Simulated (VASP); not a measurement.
# LaBRh3 (Pm-3m) in VASP: single point with PBEsol

Aim: the single point of LaBRh3 with PBEsol.

All numbers are computed with VASP 6.6.1; they aren't measurements. Logs are shortened: lines on timing, memory, paths and dates and some standing lists are left out, and cuts for length are marked.

**1. The cell of the first run**

It takes space group Pm-3m (No. 221, cubic). Conventional cell: a = 4.218 Å, b = 4.218 Å, c = 4.218 Å, α = 90.00°, β = 90.00°, γ = 90.00°. La (site symmetry m-3m) has 12 Rh at 2.98 Å and 8 B at 3.65 Å within 3.9 Å. Within 2.8 Å of Rh (site symmetry 4/mmm) lie 2 B at 2.11 Å. B (site symmetry m-3m) has 6 Rh at 2.11 Å within 2.8 Å.

**2. Single point, PBEsol**

The input, POSCAR:

```
LaBRh3
1.0
    4.2177240000      0.0000000000      0.0000000000
    0.0000000000      4.2177240000      0.0000000000
    0.0000000000      0.0000000000      4.2177240000
La Rh B
1 3 1
Direct
    0.0000000000      0.0000000000      0.0000000000
    0.0000000000      0.5000000000      0.5000000000
    0.5000000000      0.0000000000      0.5000000000
    0.5000000000      0.5000000000      0.0000000000
    0.5000000000      0.5000000000      0.5000000000
```

The input, INCAR.step1:

```
PREC = Accurate ; ENCUT = 420
EDIFF = 1E-6 ; ISMEAR = 0
SIGMA = 0.0329 ; LREAL = False
LASPH = True ; NELM = 200
ALGO = Normal ; ISIF = 2
LWAVE = False ; LCHARG = True
LMAXMIX = 6 ; GGA = PS
NBANDS = 38 ; GGA_COMPAT = False
NEDOS = 2001 ; LORBIT = 11
```

The input, KPOINTS.step1:

```
Automatic mesh
0
Gamma
  8 8 8
```

The input, INCAR.step2:

```
PREC = Accurate ; ENCUT = 420
EDIFF = 1E-6 ; ISMEAR = -5
SIGMA = 0.0329 ; LREAL = False
LASPH = True ; NELM = 200
ALGO = Normal ; ISIF = 2
LWAVE = False ; LCHARG = False
LMAXMIX = 6 ; GGA = PS
LORBIT = 11 ; NBANDS = 38
NEDOS = 2001 ; ICHARG = 11
GGA_COMPAT = False
```

The input, KPOINTS.step2:

```
Automatic mesh
0
Gamma
  12 12 12
```

Potentials or basis: VASP PAW PBE potentials, release 64 (La, Rh_pv, B).

Started as:

```sh
$ cat potpaw_PBE.64/La/POTCAR potpaw_PBE.64/Rh_pv/POTCAR potpaw_PBE.64/B/POTCAR > POTCAR
$ cp INCAR.step1 INCAR
$ cp KPOINTS.step1 KPOINTS
$ mpirun -np 1 vasp_std > vasp.out
$ cp INCAR.step2 INCAR
$ cp KPOINTS.step2 KPOINTS
$ mpirun -np 1 vasp_std > vasp.out
```

OUTCAR:

```text
PREC = Accurate
   ENCUT = 420
   EDIFF = 1E-6
   ISMEAR = -5
   LREAL = False
   LASPH = True
   NELM = 200
   ISIF = 2
   GGA = PS
   LORBIT = 11
   ICHARG = 11

 ion  position               nearest neighbor table
   1  0.000  0.000  0.000-   2 2.98   3 2.98   4 2.98   2 2.98   3 2.98   2 2.98   4 2.98   2 2.98
                             3 2.98   4 2.98   3 2.98   4 2.98
   2  0.000  0.500  0.500-   5 2.11   5 2.11   4 2.98   1 2.98   1 2.98   4 2.98   1 2.98   3 2.98
                             1 2.98   3 2.98   4 2.98   3 2.98   4 2.98   3 2.98
   3  0.500  0.000  0.500-   5 2.11   5 2.11   4 2.98   1 2.98   1 2.98   4 2.98   2 2.98   4 2.98
                             2 2.98   4 2.98   1 2.98   2 2.98   1 2.98   2 2.98
   4  0.500  0.500  0.000-   5 2.11   5 2.11   3 2.98   1 2.98   2 2.98   3 2.98   2 2.98   1 2.98
                             3 2.98   3 2.98   1 2.98   2 2.98   2 2.98   1 2.98
   5  0.500  0.500  0.500-   2 2.11   3 2.11   4 2.11   4 2.11   3 2.11   2 2.11

  LATTYP: Found a simple cubic cell.
 ALAT       =     4.2177240000

  Lattice vectors:

 A1 = (   4.2177240000,   0.0000000000,   0.0000000000)
 A2 = (   0.0000000000,   4.2177240000,   0.0000000000)
 A3 = (   0.0000000000,   0.0000000000,   4.2177240000)

Analysis of symmetry for initial positions (statically):
=====================================================================
 Subroutine PRICEL returns:
 Original cell was already a primitive cell.

 Routine SETGRP: Setting up the symmetry group for a
 simple cubic supercell.

 Subroutine GETGRP returns: Found 48 space group operations
 (whereof 48 operations were pure point group operations)
 out of a pool of 48 trial point group operations.

The static configuration has the point symmetry O_h .

Analysis of symmetry for dynamics (positions and initial velocities):
=====================================================================
 Subroutine PRICEL returns:
 Original cell was already a primitive cell.

 Routine SETGRP: Setting up the symmetry group for a
 simple cubic supercell.

 Subroutine GETGRP returns: Found 48 space group operations
 (whereof 48 operations were pure point group operations)
 out of a pool of 48 trial point group operations.

The dynamic configuration has the point symmetry O_h .

 Subroutine INISYM returns: Found 48 space group operations
 (whereof 48 operations are pure point group operations),
 and found     1 'primitive' translations

----------------------------------------------------------------------------------------

                                     Primitive cell

  volume of cell :      75.0299

  direct lattice vectors                    reciprocal lattice vectors
     4.217724000  0.000000000  0.000000000     0.237094698  0.000000000  0.000000000
     0.000000000  4.217724000  0.000000000     0.000000000  0.237094698  0.000000000
     0.000000000  0.000000000  4.217724000     0.000000000  0.000000000  0.237094698

  length of vectors
     4.217724000  4.217724000  4.217724000     0.237094698  0.237094698  0.237094698

  position of ions in fractional coordinates (direct lattice)
     0.000000000  0.000000000  0.000000000
     0.000000000  0.500000000  0.500000000
     0.500000000  0.000000000  0.500000000
     0.500000000  0.500000000  0.000000000
     0.500000000  0.500000000  0.500000000

  ion indices of the primitive-cell ions
   primitive index   ion index
                 1           1
                 2           2
                 3           3
                 4           4
                 5           5

----------------------------------------------------------------------------------------

 KPOINTS: Automatic mesh

Automatic generation of k-mesh.
 Grid dimensions read from file:
 generate k-points for:   12   12   12

 Generating k-lattice:

  Cartesian coordinates                     Fractional coordinates (reciprocal lattice)
     0.019757892  0.000000000  0.000000000     0.083333333  0.000000000  0.000000000
     0.000000000  0.019757892  0.000000000     0.000000000  0.083333333  0.000000000
     0.000000000  0.000000000  0.019757892     0.000000000  0.000000000  0.083333333

  Length of vectors
     0.019757892  0.019757892  0.019757892

  Shift w.r.t. Gamma in fractional coordinates (k-lattice)
     0.000000000  0.000000000  0.000000000

 TETIRR: Found    854 inequivalent tetrahedra from    10368

 Subroutine IBZKPT returns following result:
 ===========================================

 Found     84 irreducible k-points:

 Following reciprocal coordinates:
            Coordinates               Weight
  0.000000  0.000000  0.000000      1.000000
  0.083333  0.000000  0.000000      6.000000
  0.166667  0.000000  0.000000      6.000000
  0.250000  0.000000  0.000000      6.000000
  0.333333  0.000000  0.000000      6.000000
  0.416667  0.000000  0.000000      6.000000
[... 16 lines left out ...]
  0.333333  0.333333  0.000000     12.000000
  0.416667  0.333333  0.000000     24.000000
 [... further k-points ...]
   k-points           NKPTS =     84   k-points in BZ     NKDIM =     84   number of bands    NBANDS=     38
   number of dos      NEDOS =   2001   number of ions     NIONS =      5
   total plane-waves  NPLWV =  21952
   dimension x,y,z NGX =    28 NGY =   28 NGZ =   28
   dimension x,y,z NGXF=    56 NGYF=   56 NGZF=   56
   ions per type =               1   3   1
   NGX,Y,Z   is equivalent  to a cutoff of  11.04, 11.04, 11.04 a.u.
   NGXF,Y,Z  is equivalent  to a cutoff of  22.07, 22.07, 22.07 a.u.
 SYSTEM =  unknown system
   PREC   = accura    normal or accurate (medium, high low for compatibility)
   ISTART =      0    job   : 0-new  1-cont  2-samecut
   ICHARG =     11    charge: 1-file 2-atom 10-const
   ISPIN  =      1    spin polarized calculation?
   LNONCOLLINEAR =      F non collinear calculations
   LSORBIT =      F    spin-orbit coupling
   LASPH  =      T    aspherical Exc in radial PAW
   ENCUT  =  420.0 eV  30.87 Ry    5.56 a.u.   7.05  7.05  7.05*2*pi/ulx,y,z
   NELM   =    200;   NELMIN=  2; NELMDL=  0     # of ELM steps
   EDIFF  = 0.1E-05   stopping-criterion for ELM
   LREAL  =      F    real-space projection
   EDIFFG = 0.1E-04   stopping-criterion for IOM
   NSW    =      0    number of steps for IOM
   IBRION =     -1    ionic relax: 0-MD 1-quasi-New 2-CG
   NFREE  =      0    steps in history (QN), initial steepest desc. (CG)
   ISIF   =      2    stress and relaxation
   ISYM   =      2    0-nonsym 1-usesym 2-fastsym
   POTIM  = 0.5000    time-step for ionic-motion
   TEBEG  =    0.0;   TEEND  =   0.0 temperature during run
   PSTRESS=    0.0 pullay stress
   NELECT =      59.0000    total number of electrons
   NUPDOWN=      -1.0000    fix difference up-down
   EMIN   =  10.00;   EMAX   =-10.00  energy-range for DOS
   EFERMI =   0.00;   METHOD = LEGACY
   ISMEAR =    -5;   SIGMA  =   0.03  broadening in eV -4-tet -1-fermi 0-gaus
   EFERMI_NEDOS =   21; number of points for ismear=-14 and -15
   IALGO  =     38    algorithm
   IMIX   =      4    mixing-type and parameters
     AMIX     =   0.40;   BMIX     =  1.00
     AMIX_MAG =   1.60;   BMIX_MAG =  1.00
  volume/ion in A,a.u.               =      15.01       101.27
  Fermi-wavevector in a.u.,A,eV,Ry     =   1.511056  2.855483 31.066067  2.283291
  Thomas-Fermi vector in A             =   2.621164
   LORBIT       =     11    0 simple, 1 ext, 2 COOP (PROOUT), +10 PAW based schemes
   GGA     = PS    functional components
   LHFCALC =     F    Hartree Fock is set to
   AEXX    =    0.0000 exact exchange contribution
   IVDW    =     0    specifies the selected vdW correction
   LEPSILON=     F    determine dielectric tensor
   LRPA    =     F    only Hartree local field effects (RPA)
 non-spin polarized calculation
 Fermi weights with tetrahedron method with Bloechl corrections
  energy-cutoff  :      420.00
  volume of cell :       75.03
 maximum number of plane-waves:      1492

 number of electron      58.9999907 magnetization

 Free energy of the ion-electron system (eV)
  ---------------------------------------------------
  ext. energy  EPLUGINS =         0.00000000
  ---------------------------------------------------
  free energy    TOTEN  =       -40.19522497 eV

  energy without entropy =      -40.19522497  energy(sigma->0) =      -40.19522497

 E-fermi :  10.4899     XC(G=0): -12.8782

 val. band max:       10.5730820391   @ k =   0.5000   0.5000   0.5000
 cond. band min:      10.5026411682   @ k =   0.1667   0.1667   0.0000
 fundamental gap:     -0.0704408709
 Fermi energy:        10.4899485438

 k-point     1 :       0.0000    0.0000    0.0000
  band No.  band energies     occupation
      1     -35.7348      2.00000
      2     -35.7348      2.00000
      3     -35.7348      2.00000
      4     -35.2835      2.00000
      5     -35.2835      2.00000
      6     -35.2835      2.00000
[... 30 lines left out ...]
     37      14.3845      0.00000
     38      14.4323      0.00000

 k-point     2 :       0.0833    0.0000    0.0000
  band No.  band energies     occupation
      1     -35.7344      2.00000
      2     -35.7344      2.00000
      3     -35.7337      2.00000
      4     -35.2851      2.00000
      5     -35.2838      2.00000
      6     -35.2838      2.00000
[... 30 lines left out ...]
     37      14.3177      0.00000
     38      14.4515      0.00000

 k-point     3 :       0.1667    0.0000    0.0000
  band No.  band energies     occupation
      1     -35.7325      2.00000
      2     -35.7325      2.00000
      3     -35.7302      2.00000
      4     -35.2895      2.00000
      5     -35.2845      2.00000
      6     -35.2845      2.00000
[... 30 lines left out ...]
     37      14.3368      0.00000
     38      14.4565      0.00000

 k-point     4 :       0.2500    0.0000    0.0000
  band No.  band energies     occupation
      1     -35.7301      2.00000
      2     -35.7301      2.00000
      3     -35.7254      2.00000
      4     -35.2954      2.00000
      5     -35.2857      2.00000
      6     -35.2857      2.00000
[... 30 lines left out ...]
     37      14.4002      0.00000
     38      14.4632      0.00000
[... 703 lines left out ...]
      4     -35.3469      2.00000
      5     -35.2918      2.00000
      6     -35.2892      2.00000
[... 30 lines left out ...]
     37      14.4467      0.00000
     38      14.4955      0.00000

 k-point    23 :       0.3333    0.3333    0.0000
  band No.  band energies     occupation
      1     -35.7810      2.00000
      2     -35.7207      2.00000
      3     -35.6555      2.00000
      4     -35.3492      2.00000
      5     -35.2887      2.00000
      6     -35.2884      2.00000
[... 30 lines left out ...]
     37      14.4676      0.00000
     38      14.4818      0.00000

 k-point    24 :       0.4167    0.3333    0.0000
  band No.  band energies     occupation
      1     -35.7868      2.00000
      2     -35.7189      2.00000
      3     -35.6467      2.00000
      4     -35.3562      2.00000
      5     -35.2909      2.00000
      6     -35.2887      2.00000
[... 30 lines left out ...]
     37      14.4531      0.00000
     38      14.4783      0.00000

 [... further k-points ...]
[... 5 lines left out ...]
  --------------------------------------------------------------------------------------
  -------------------------------------------------------------------------------------
  Total       -0.1701336     -0.1701336     -0.1701336     -0.0000000      0.0000000     -0.0000000
  in kB       -3.6330060     -3.6330060     -3.6330060     -0.0000000      0.0000000     -0.0000000
  external PRESSURE =      -3.6330060 kB  Pullay stress =       0.0000000 kB

 VOLUME and BASIS-vectors are now :
 -----------------------------------------------------------------------------
  energy-cutoff  :      420.00
  volume of cell :       75.03
      direct lattice vectors                 reciprocal lattice vectors
     4.217724000  0.000000000  0.000000000     0.237094698  0.000000000  0.000000000
     0.000000000  4.217724000  0.000000000     0.000000000  0.237094698  0.000000000
     0.000000000  0.000000000  4.217724000     0.000000000  0.000000000  0.237094698

 POSITION                                       TOTAL-FORCE (eV/Angst)
 -----------------------------------------------------------------------------------
      0.00000      0.00000      0.00000         0.000000      0.000000      0.000000
      0.00000      2.10886      2.10886         0.000000      0.000000      0.000000
      2.10886      0.00000      2.10886         0.000000      0.000000      0.000000
      2.10886      2.10886      0.00000         0.000000      0.000000      0.000000
      2.10886      2.10886      2.10886         0.000000      0.000000      0.000000
 -----------------------------------------------------------------------------------
    total drift:                                0.000000      0.000000      0.000000

  FREE ENERGIE OF THE ION-ELECTRON SYSTEM (eV)
  ---------------------------------------------------
  free  energy   TOTEN  =       -40.1952249693 eV

  energy  without entropy=      -40.1952249693  energy(sigma->0) =      -40.19522497

 total charge

# of ion       s       p       d       f       tot
--------------------------------------------------
    1        2.095   5.590   0.875   0.234   8.795
    2        0.375   6.255   7.295   0.000  13.925
    3        0.375   6.255   7.295   0.000  13.925
    4        0.375   6.255   7.295   0.000  13.925
    5        0.737   1.124   0.000   0.000   1.861
--------------------------------------------------
tot          3.957  25.479  22.761   0.234  52.431
```

It took 4.4 min on 1 thread of Intel Xeon 8259CL, shared host; peak memory 0.28 GiB.

What came out:

- Valence electrons inside the program's atomic spheres: La 8.79; Rh 13.93; B 1.86

Caveat: the PAW data sets were made with another functional, which shifts forces and pressure a little; spin-orbit coupling is left out, which moves the levels of the heavy elements.
